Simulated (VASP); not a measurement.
# TlIn (R-3m) in VASP: further runs

Runs on TlIn. Level: PBEsol. Tasks: relaxation of cell and atoms, single point.

Everything below comes from runs of VASP 6.6.1. Logs are shortened: lines on timing, memory, paths and dates and some standing lists are left out, and cuts for length are marked.

### Step 1. Starting point

It takes space group R-3m (No. 166, trigonal). The conventional cell has a = 3.413 Å, b = 3.413 Å, c = 16.726 Å, α = 90.00°, β = 90.00°, γ = 120.00°. Tl (site symmetry -3m) has 6 Tl at 3.41 Å and 6 In at 3.41 Å as nearest neighbours. Around In (site symmetry -3m) lie 6 In at 3.41 Å and 6 Tl at 3.41 Å.

The cell comes from a database or a generator and needn't be the stable form of this composition.

### Step 2. Relaxation of cell and atoms, PBEsol

The input, INCAR:

```
SYSTEM = TlIn
PREC     = Accurate       ! precision mode
ENCUT    = 600            ! plane-wave cutoff, eV
EDIFF    = 1E-6           ! SCF threshold, eV
ISMEAR   = 0              ! smearing method
SIGMA    = 0.1            ! smearing width, eV
LREAL    = .FALSE.        ! projectors in reciprocal space
LASPH    = .TRUE.         ! aspherical terms in the spheres
NELM     = 100            ! most SCF steps
ALGO     = Normal         ! electronic algorithm
ISIF     = 3              ! what is computed and relaxed
LWAVE    = .FALSE.        ! write WAVECAR
LCHARG   = .FALSE.        ! write CHGCAR
GGA      = PS             ! functional
IBRION   = 2              ! ionic algorithm
NSW      = 100            ! ionic steps
EDIFFG   = -0.005         ! ionic threshold
```

The input, KPOINTS:

```
regular mesh
0
G
  15 15 15
  0 0 0
```

The input, POSCAR:

```
TlIn
1.0
    1.7063952716      0.9851877694      5.5754259406
   -1.7063952716      0.9851877694      5.5754259406
    0.0000000000     -1.9703755388      5.5754259406
Tl In
1 1
Direct
    0.5000000000      0.5000000000      0.5000000000
    0.0000000000      0.0000000000      0.0000000000
```

Potentials or basis: VASP PAW PBE potentials, release 64 (Tl_d, In_d).

Launch:

```console
> cat potpaw_PBE.64/Tl_d/POTCAR potpaw_PBE.64/In_d/POTCAR > POTCAR
> mpirun -np 1 vasp_std > vasp.out
```

OUTCAR:

```text
SYSTEM = TlIn
   PREC = Accurate
   ENCUT = 600
   EDIFF = 1E-6
   ISMEAR = 0
   LREAL = .FALSE.
   LASPH = .TRUE.
   NELM = 100
   ISIF = 3
   GGA = PS
   IBRION = 2
   NSW = 100
   EDIFFG = -0.005

 ion  position               nearest neighbor table
   1  0.500  0.500  0.500-   2 3.41   2 3.41   2 3.41   2 3.41   2 3.41   2 3.41
   2  0.000  0.000  0.000-   1 3.41   1 3.41   1 3.41   1 3.41   1 3.41   1 3.41

  LATTYP: Found a trigonal (rhomboedric) cell.
 ALAT       =     5.9133538862
 COS(alpha) =     0.8334588600

  Lattice vectors:

 A1 = (   1.7063952716,   0.9851877694,   5.5754259406)
 A2 = (  -1.7063952716,   0.9851877694,   5.5754259406)
 A3 = (   0.0000000000,  -1.9703755388,   5.5754259406)

Analysis of symmetry for initial positions (statically):
=====================================================================
 Subroutine PRICEL returns:
 Original cell was already a primitive cell.

 Routine SETGRP: Setting up the symmetry group for a
 trigonal (rhombohedral) supercell.

 Subroutine GETGRP returns: Found 12 space group operations
 (whereof 12 operations were pure point group operations)
 out of a pool of 12 trial point group operations.

The static configuration has the point symmetry D_3d.

Analysis of symmetry for dynamics (positions and initial velocities):
=====================================================================
 Subroutine PRICEL returns:
 Original cell was already a primitive cell.

 Routine SETGRP: Setting up the symmetry group for a
 trigonal (rhombohedral) supercell.

 Subroutine GETGRP returns: Found 12 space group operations
 (whereof 12 operations were pure point group operations)
 out of a pool of 12 trial point group operations.

The dynamic configuration has the point symmetry D_3d.

 Subroutine INISYM returns: Found 12 space group operations
 (whereof 12 operations are pure point group operations),
 and found     1 'primitive' translations

----------------------------------------------------------------------------------------

                                     Primitive cell

  volume of cell :      56.2378

  direct lattice vectors                    reciprocal lattice vectors
     1.706395272  0.985187769  5.575425941     0.293015345  0.169172489  0.059786165
    -1.706395272  0.985187769  5.575425941    -0.293015345  0.169172489  0.059786165
     0.000000000 -1.970375539  5.575425941     0.000000000 -0.338344977  0.059786165

  length of vectors
     5.913353886  5.913353886  5.913353886     0.343586538  0.343586538  0.343586538

  position of ions in fractional coordinates (direct lattice)
     0.500000000  0.500000000  0.500000000
     0.000000000  0.000000000  0.000000000

  ion indices of the primitive-cell ions
   primitive index   ion index
                 1           1
                 2           2

----------------------------------------------------------------------------------------

 KPOINTS: regular mesh

Automatic generation of k-mesh.
 Grid dimensions read from file:
 generate k-points for:   15   15   15

 Generating k-lattice:

  Cartesian coordinates                     Fractional coordinates (reciprocal lattice)
     0.019534356  0.011278166  0.003985744     0.066666667  0.000000000 -0.000000000
    -0.019534356  0.011278166  0.003985744     0.000000000  0.066666667 -0.000000000
     0.000000000 -0.022556332  0.003985744    -0.000000000 -0.000000000  0.066666667

  Length of vectors
     0.022905769  0.022905769  0.022905769

  Shift w.r.t. Gamma in fractional coordinates (k-lattice)
     0.000000000  0.000000000  0.000000000

 Subroutine IBZKPT returns following result:
 ===========================================

 Found    344 irreducible k-points:

 Following reciprocal coordinates:
            Coordinates               Weight
  0.000000  0.000000  0.000000      1.000000
  0.066667  0.000000  0.000000      6.000000
  0.133333  0.000000  0.000000      6.000000
  0.200000  0.000000  0.000000      6.000000
  0.266667  0.000000  0.000000      6.000000
  0.333333  0.000000  0.000000      6.000000
[... 16 lines left out ...]
  0.133333  0.133333  0.000000      6.000000
  0.200000  0.133333  0.000000     12.000000
 [... further k-points ...]
   k-points           NKPTS =    344   k-points in BZ     NKDIM =    344   number of bands    NBANDS=     17
   number of dos      NEDOS =    301   number of ions     NIONS =      2
   total plane-waves  NPLWV = 110592
   dimension x,y,z NGX =    48 NGY =   48 NGZ =   48
   dimension x,y,z NGXF=    96 NGYF=   96 NGZF=   96
   ions per type =               1   1
   NGX,Y,Z   is equivalent  to a cutoff of  13.49, 13.49, 13.49 a.u.
   NGXF,Y,Z  is equivalent  to a cutoff of  26.99, 26.99, 26.99 a.u.
 SYSTEM =  TlIn
   PREC   = accura    normal or accurate (medium, high low for compatibility)
   ISTART =      0    job   : 0-new  1-cont  2-samecut
   ICHARG =      2    charge: 1-file 2-atom 10-const
   ISPIN  =      1    spin polarized calculation?
   LNONCOLLINEAR =      F non collinear calculations
   LSORBIT =      F    spin-orbit coupling
   LASPH  =      T    aspherical Exc in radial PAW
   ENCUT  =  600.0 eV  44.10 Ry    6.64 a.u.  11.81 11.81 11.81*2*pi/ulx,y,z
   NELM   =    100;   NELMIN=  2; NELMDL= -5     # of ELM steps
   EDIFF  = 0.1E-05   stopping-criterion for ELM
   LREAL  =      F    real-space projection
   EDIFFG = -.5E-02   stopping-criterion for IOM
   NSW    =    100    number of steps for IOM
   IBRION =      2    ionic relax: 0-MD 1-quasi-New 2-CG
   NFREE  =      1    steps in history (QN), initial steepest desc. (CG)
   ISIF   =      3    stress and relaxation
   ISYM   =      2    0-nonsym 1-usesym 2-fastsym
   POTIM  = 0.5000    time-step for ionic-motion
   TEBEG  =    0.0;   TEEND  =   0.0 temperature during run
   PSTRESS=    0.0 pullay stress
   NELECT =      26.0000    total number of electrons
   NUPDOWN=      -1.0000    fix difference up-down
   EMIN   =  10.00;   EMAX   =-10.00  energy-range for DOS
   EFERMI =   0.00;   METHOD = LEGACY
   ISMEAR =     0;   SIGMA  =   0.10  broadening in eV -4-tet -1-fermi 0-gaus
   EFERMI_NEDOS =   21; number of points for ismear=-14 and -15
   IALGO  =     38    algorithm
   IMIX   =      4    mixing-type and parameters
     AMIX     =   0.40;   BMIX     =  1.00
     AMIX_MAG =   1.60;   BMIX_MAG =  1.00
  volume/ion in A,a.u.               =      28.12       189.76
  Fermi-wavevector in a.u.,A,eV,Ry     =   1.265872  2.392152 21.802427  1.602433
  Thomas-Fermi vector in A             =   2.399103
   LORBIT       =      0    0 simple, 1 ext, 2 COOP (PROOUT), +10 PAW based schemes
   GGA     = PS    functional components
   LHFCALC =     F    Hartree Fock is set to
   AEXX    =    0.0000 exact exchange contribution
   IVDW    =     0    specifies the selected vdW correction
   LEPSILON=     F    determine dielectric tensor
   LRPA    =     F    only Hartree local field effects (RPA)
 conjugate gradient relaxation of ions
 non-spin polarized calculation
 Gauss-broadening in eV      SIGMA  =   0.10
  energy-cutoff  :      600.00
  volume of cell :       56.24
 maximum number of plane-waves:      1901
   NGX = 23   NGY = 23   NGZ = 23

--------------------------------------- Ionic step        1  -------------------------------------------

 number of electron      25.9999998 magnetization

 Free energy of the ion-electron system (eV)
  ---------------------------------------------------
  ext. energy  EPLUGINS =         0.00000000
  ---------------------------------------------------
  free energy    TOTEN  =        -5.57553097 eV

  energy without entropy =       -5.57155817  energy(sigma->0) =       -5.57354457

------------------------ aborting loop because EDIFF is reached ----------------------------------------

  FORCE on cell =-STRESS in cart. coord.  units (eV):
  Direction    XX          YY          ZZ          XY          YZ          ZX
  --------------------------------------------------------------------------------------
  -------------------------------------------------------------------------------------
  Total       -0.5582936     -0.5582936     -0.4888763     -0.0000000     -0.0000000      0.0000000
  in kB      -15.9054260    -15.9054260    -13.9277720     -0.0000000     -0.0000000      0.0000000
  external PRESSURE =     -15.2462080 kB  Pullay stress =       0.0000000 kB
[... 129 lines left out ...]
  energy  without entropy=       -5.5831468238  energy(sigma->0) =       -5.58485910

--------------------------------------- Ionic step        5  -------------------------------------------

 number of electron      25.9999999 magnetization

 Free energy of the ion-electron system (eV)
  ---------------------------------------------------
  ext. energy  EPLUGINS =         0.00000000
  ---------------------------------------------------
  free energy    TOTEN  =        -5.58658368 eV

  energy without entropy =       -5.58319531  energy(sigma->0) =       -5.58488949

 E-fermi :   6.9756     XC(G=0): -10.4562

 val. band max:        6.9750260991   @ k =   0.4667   0.4667   0.1333
 cond. band min:       6.9872484391   @ k =   0.3333   0.3333   0.0000
 fundamental gap:      0.0122223400
 Fermi energy:         6.9755606700

 k-point     1 :       0.0000    0.0000    0.0000
  band No.  band energies     occupation
      1      -7.5714      2.00000
      2      -7.4904      2.00000
      3      -7.4904      2.00000
      4      -7.3444      2.00000
      5      -7.3444      2.00000
      6      -4.7329      2.00000
[... 9 lines left out ...]
     16      17.3790      0.00000
     17      17.6073      0.00000
[... 443 lines left out ...]
      1      -7.5354      2.00000
      2      -7.4971      2.00000
      3      -7.4119      2.00000
      4      -7.3913      2.00000
      5      -7.3554      2.00000
      6      -4.6422      2.00000
[... 9 lines left out ...]
     16      13.2767      0.00000
     17      15.6478      0.00000

 [... further k-points ...]
[... 5 lines left out ...]
  --------------------------------------------------------------------------------------
  -------------------------------------------------------------------------------------
  Total       -0.0008408     -0.0008408     -0.0005720      0.0000000      0.0000000      0.0000000
  in kB       -0.0249412     -0.0249412     -0.0169672      0.0000000      0.0000000      0.0000000
  external PRESSURE =      -0.0222832 kB  Pullay stress =       0.0000000 kB
[... 17 lines left out ...]
  FREE ENERGIE OF THE ION-ELECTRON SYSTEM (eV)
  ---------------------------------------------------
  free  energy   TOTEN  =        -5.5865836799 eV

  energy  without entropy=       -5.5831953092  energy(sigma->0) =       -5.58488949

 reached required accuracy - stopping structural energy minimisation
```

Run time: 18 min. Hardware: 1 thread of AMD EPYC 9R45 (Zen 5), shared host; peak memory 0.65 GiB.

Results:

```
Free energy                            : -5.5866 eV
Relaxed volume                         : 27.01 Å³/atom
Relaxed cell                           : a = 5.847 Å, b = 5.847 Å, c = 5.847 Å, α = 33.42°, β = 33.42°, γ = 33.42°
Space group after relaxing (to 0.05 Å) : R-3m (No. 166)
Energy gained by relaxing              : 5.5 meV/atom
Ionic steps                            : 5
Pressure after relaxing                : 0.0 GPa
Band gap on the k mesh                 : none (metal or under the smearing width)
```

Step by step:
```tsv
step	energy change (eV)	largest force (eV/Å)	pressure (GPa)	volume (Å³)
1	0.0000	0.0000	-1.52	56.24
2	-0.0110	0.0000	-0.06	54.09
3	-0.0110	0.0000	-0.02	54.01
4	-0.0110	0.0000	-0.01	54.01
5	-0.0111	0.0000	0.00	54.01
```

Final structure:
```xyz
2
Lattice="1.6813 0.9707 5.5154 -1.6813 0.9707 5.5154 0.0000 -1.9414 5.5154" Properties=species:S:1:pos:R:3 pbc="T T T"
Tl    0.0000    0.0000    8.2732
In    0.0000    0.0000    0.0000
```

Levels at points of the mesh, in eV from the Fermi level:
```
           k point  band 10  band 11  band 12  band 13  band 14  band 15  band 16  band 17
(0.00, 0.00, 0.00)   -11.17    -9.95    -4.76    -3.21     8.43     8.43    10.40    10.63
```

Caveat: the PAW data sets were made with another functional, which shifts forces and pressure a little. The run has no spin-orbit coupling, so splittings on Tl are missing.

### Step 3. Single point, PBEsol (uniaxial strain along c, a, b and atoms relaxed: +2.0 %)

The input, INCAR:

```
SYSTEM = TlIn
PREC     = Accurate       ! precision mode
ENCUT    = 520            ! plane-wave cutoff, eV
EDIFF    = 1E-7           ! SCF threshold, eV
ISMEAR   = 0              ! smearing method
SIGMA    = 0.1            ! smearing width, eV
LREAL    = .False.        ! projectors in reciprocal space
LASPH    = .True.         ! aspherical terms in the spheres
NELM     = 100            ! most SCF steps
ALGO     = Normal         ! electronic algorithm
ISIF     = 2              ! what is computed and relaxed
LWAVE    = .False.        ! write WAVECAR
LCHARG   = .False.        ! write CHGCAR
GGA      = PS             ! functional
NBANDS   = 48             ! bands
```

The input, KPOINTS:

```
Automatic mesh
0
Gamma
  12 12 2
  0 0 0
```

The input, POSCAR:

```
TlIn
1.0
    3.3507054467      0.0000000000      0.0000000000
   -1.6753527233      2.9017960374      0.0000000000
    0.0000000000      0.0000000000     16.8663590765
Tl In
3 3
Direct
    0.6666666667      0.3333333333      0.8333333333
    0.3333333333      0.6666666667      0.1666666667
    0.0000000000      0.0000000000      0.5000000000
    0.0000000000      0.0000000000      0.0000000000
    0.6666666667      0.3333333333      0.3333333333
    0.3333333333      0.6666666667      0.6666666667
```

Potentials or basis: VASP PAW PBE potentials, release 64 (Tl_d, In_d).

Launch:

```console
> cat potpaw_PBE.64/Tl_d/POTCAR potpaw_PBE.64/In_d/POTCAR > POTCAR
> mpirun -np 1 vasp_std > vasp.out
```

It took 3.3 min on 1 thread of Intel Xeon 6975P-C (Granite Rapids), shared host; peak memory 0.44 GiB.

The run converged. Its results:

```
Free energy            : -16.7410 eV
Pressure               : -0.4 GPa
Band gap on the k mesh : none (metal or under the smearing width)
```

Stress tensor (GPa, compression positive):
```
-0.04  0.00  0.00
 0.00 -0.04  0.00
 0.00  0.00 -1.22
```

Levels at points of the mesh, in eV from the Fermi level:
```
           k point  band 34  band 35  band 36  band 37  band 38  band 39  band 40  band 41  band 42  band 43
(0.00, 0.00, 0.00)    -7.27    -7.27    -5.00    -3.25     0.23     0.23     5.37     5.37     8.62     8.62
(0.50, 0.00, 0.00)    -4.01    -4.01    -3.13    -2.57    -2.03    -1.87    -1.87    -0.11    -0.11     2.08
(0.00, 0.00, 0.50)    -7.97    -6.01    -6.01    -1.94    -1.94     2.63     2.76     8.09     8.09     8.73
(0.50, 0.00, 0.50)    -4.26    -3.37    -3.37    -2.73    -2.73    -1.06    -1.06    -0.89    -0.61     3.00
```

Caveat: the PAW data sets were made with another functional, which shifts forces and pressure a little.

(Continued in part 2 of 2.)
